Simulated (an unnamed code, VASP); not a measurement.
# Cross-check of ThSiO4 (I4_1/amd) between VASP and the unnamed code, part 2 of 2

Aim: how closely do two programs agree when they are given the same cell, functional and k mesh? Of the first pair: The structure shown is the start of the unnamed-code relaxation below; VASP solves that cell, so the two are compared at the walk's first step.

VASP 6.6.1 and the unnamed code.

So far. Step 3 (VASP: single point, PBE, start cell, pair 1): The run ends at a pressure of 20.15 GPa, with forces up to 13 eV/Å.

## (4) Comparison

Known differences besides the potentials themselves: fixed occupations in the unnamed code, narrow Gaussian smearing in VASP; the data sets hold 1600 valence electrons in the unnamed code (on norm-conserving files, of PseudoDojo where its log says so) and 1280 in VASP; the cutoff is 1142.88 eV in the unnamed code and 520 eV in VASP (PREC = Accurate, projectors in real space). Total energies have different zeros and are not compared.

Forces on 10 of the 192 atoms, those with the largest forces and the largest differences (eV/Å; atoms numbered as in POSCAR):

```tsv
atom	unnamed code x, y, z	VASP x, y, z
O100	6.686, 0.029, -6.133	6.851, 0.026, -6.223
O101	-0.039, 9.348, 7.953	-0.040, 9.464, 8.019
O107	-10.032, -0.084, -8.417	-10.137, -0.089, -8.465
O129	-0.043, 9.176, -7.722	-0.041, 9.289, -7.778
O164	8.513, 0.036, -7.265	8.644, 0.031, -7.338
O165	0.047, 6.081, 5.332	0.046, 6.240, 5.421
O173	0.060, 9.018, -7.592	0.055, 9.156, -7.669
O181	-0.042, 8.641, 7.472	-0.045, 8.762, 7.532
O183	8.660, -0.017, 7.622	8.790, -0.016, 7.692
O186	-6.521, -0.182, 6.112	-6.681, -0.175, 6.195
```

The forces differ by 77 meV/Å r.m.s., which is 1.9 % of the r.m.s. force of 4.040 eV/Å (both taken over all components). VASP's last cycles still show a density residual of 3e-03, so its state may not be settled.

## (5) the unnamed code: relaxation, PBE

This run makes the geometry at which the two programs are then compared.

The structure compared here is the end of the unnamed-code relaxation.

This is the run of step 2 again, met here at its other cell.

## (6) VASP: single point, PBE, relaxed atoms in a fixed cell, pair 2

The same cell, functional and mesh now go to VASP, with its own data sets.

The input, INCAR:

```
SYSTEM = ThSiO4
PREC = Accurate
ENCUT = 520
EDIFF = 1E-06
NELM = 200
ISMEAR = 0
SIGMA = 0.01
LREAL = Auto
ALGO = Normal
GGA = PE
NBANDS = 774
LASPH = .TRUE.
LORBIT = 11
LWAVE = .FALSE.
LCHARG = .FALSE.
ISIF = 2
GGA_COMPAT = .FALSE.
EFERMI = MIDGAP
LMAXMIX = 6
```

The input, POSCAR:

```
ThSiO4
1.0
   14.2960000000      0.0000000000      0.0000000000
    0.0000000000     14.2960000000      0.0000000000
    0.0000000000      0.0000000000     12.6180000000
Th Si O
32 32 128
Direct
    0.9998500000      0.0000900000      0.0000400000
    0.2498400000      0.2501000000      0.2500300000
    0.9998400000      0.2500900000      0.1250400000
    0.2498300000      0.0001000000      0.3750400000
    0.9998200000      0.0001000000      0.5000400000
    0.2498600000      0.2501200000      0.7500400000
    0.9998600000      0.2501100000      0.6250400000
    0.2498600000      0.0001100000      0.8750400000
    0.9997300000      0.5001000000      0.0000300000
    0.2496600000      0.7501000000      0.2500300000
    0.9996600000      0.7500900000      0.1250400000
    0.2497400000      0.5001000000      0.3750400000
    0.9997400000      0.5001000000      0.5000400000
    0.2496800000      0.7501200000      0.7500300000
    0.9996800000      0.7501100000      0.6250400000
    0.2497400000      0.5001200000      0.8750400000
    0.4998500000      0.0002000000      0.0000300000
    0.7498400000      0.2501200000      0.2500300000
    0.4998500000      0.2502000000      0.1250300000
    0.7498200000      0.0001300000      0.3750400000
    0.4998200000      0.0001900000      0.5000300000
    0.7498600000      0.2501300000      0.7500300000
    0.4998600000      0.2501800000      0.6250300000
    0.7498600000      0.0001300000      0.8750400000
    0.4997300000      0.5002000000      0.0000300000
    0.7496600000      0.7501300000      0.2500400000
    0.4996700000      0.7502000000      0.1250400000
    0.7497300000      0.5001300000      0.3750300000
    0.4997400000      0.5001900000      0.5000300000
    0.7496800000      0.7501300000      0.7500300000
[... 156 atom lines left out ...]
    0.6611400000      0.5001400000      0.5419900000
    0.5882900000      0.7501600000      0.7919900000
    0.7496800000      0.8387300000      0.9170000000
    0.4998300000      0.9115700000      0.6670000000
    0.4997300000      0.8387900000      0.9580800000
    0.7498000000      0.9115300000      0.7080800000
```

The input, KPOINTS:

```
Automatic mesh
0
Gamma
1 1 1
0 0 0
```

PAW data sets: Th, Si and O (PBE family, release 64).

The run is started by

```
$ export OMP_NUM_THREADS=3
$ mpirun -np 1 vasp_gam
```

Numbers of over 12 decimals in the logs are rounded to 6 here.

What it wrote:

```text
[... set-up lines as in an earlier step ...]
 entering main loop
       N       E                     dE             d eps       ncg     rms          rms(c)
DAV:   1     0.191579324246E+05    0.19158E+05   -0.69657E+05  1548   0.172E+03
DAV:   2     0.282862815466E+04   -0.16329E+05   -0.15544E+05  1722   0.452E+02
DAV:   3    -0.159117206230E+04   -0.44198E+04   -0.43334E+04  1860   0.199E+02
DAV:   4    -0.193193756994E+04   -0.34077E+03   -0.33877E+03  1888   0.681E+01
[...]
DAV:  16    -0.169181973070E+04   -0.34730E-05   -0.11222E-05  1984   0.595E-03    0.566E-02
DAV:  17    -0.169181973338E+04   -0.26846E-05   -0.11854E-05  1744   0.432E-03    0.353E-02
DAV:  18    -0.169181973249E+04    0.89364E-06   -0.12516E-06  1176   0.183E-03
   1 F= -.16918197E+04 E0= -.16918197E+04  d E =0.000000E+00
```

Parts of OUTCAR (step 6):

```text
  FREE ENERGIE OF THE ION-ELECTRON SYSTEM (eV)
  ---------------------------------------------------
  free  energy   TOTEN  =     -1691.8197324862 eV

  energy  without entropy=    -1691.8197324862  energy(sigma->0) =    -1691.81973249
```

The run ends at a pressure of 3.90 GPa, with forces up to 0.087 eV/Å.

## (7) Side by side

What differs besides the data sets and the points named for the pairs above, as far as they apply: the data sets hold 1600 valence electrons in the unnamed code (on norm-conserving files, of PseudoDojo where its log says so) and 1280 in VASP. Total energies have different zeros and are not compared.

Compared:

```tsv
quantity	unnamed code	VASP	difference
gap on the k mesh (eV)	5.036	5.070	-0.034
```

Forces on 8 of the 192 atoms, those with the largest forces and the largest differences (eV/Å; atoms numbered as in POSCAR):

```tsv
atom	unnamed code x, y, z	VASP x, y, z
O73	0.000, 0.000, -0.001	0.077, 0.000, 0.035
O82	-0.001, -0.001, 0.000	-0.002, -0.077, -0.034
O90	-0.001, 0.000, 0.000	-0.078, 0.000, 0.034
O100	0.001, 0.000, 0.000	0.079, 0.001, -0.035
O168	0.000, 0.000, 0.001	-0.077, 0.000, 0.037
O175	0.000, 0.001, -0.001	-0.001, 0.078, 0.033
O183	-0.001, 0.000, -0.001	0.077, 0.001, 0.034
O184	-0.001, 0.000, 0.000	-0.078, 0.000, 0.034
```

The forces differ by 39 meV/Å r.m.s., where the r.m.s. force is 0.001 eV/Å in the unnamed code and 0.039 eV/Å in VASP: the atoms lie near their places of rest in the unnamed code, so a percentage would say little (all taken over all components). A gap on the mesh is an upper bound, since the band edges may lie between its points; neither run holds spin-orbit coupling, which can move the band edges of a compound of Th.

## (8) Outcome

| Item | Value |
| --- | --- |
| r.m.s. force difference (single point, PBE, start cell, pair 1) | 1.9 % of the r.m.s. force |
| r.m.s. force difference (single point, PBE, relaxed atoms in a fixed cell, pair 2) | 39 meV/Å |

In words: The r.m.s. force difference is 39 meV/Å (single point, PBE, relaxed atoms in a fixed cell, pair 2), beyond the 12 meV/Å picked in this series as the mark of a large difference. The data sets hold unlike numbers of valence electrons (1600 in the unnamed code and 1280 in VASP), so part of the differences may come from the potentials. What causes the difference of the single point, PBE, relaxed atoms in a fixed cell, pair 2 pair stays open here. How closely two codes agree says nothing of how well the functional describes the real material.

[Lines on the potential files, build, host, timing and source positions are cut from VASP's logs without a mark.]

[Logs are printed without paths, hosts, clocks, repeated set-up lines and the standing remarks that a program may print on its own settings, such as how far it seeks lower states.]

[Hosts, paths, dates, database ids (printed as entryN), source tags and the programs' standing remarks are cut or masked in the printed files.]

[VASP runs that did not converge can be left out without a line of their own.]
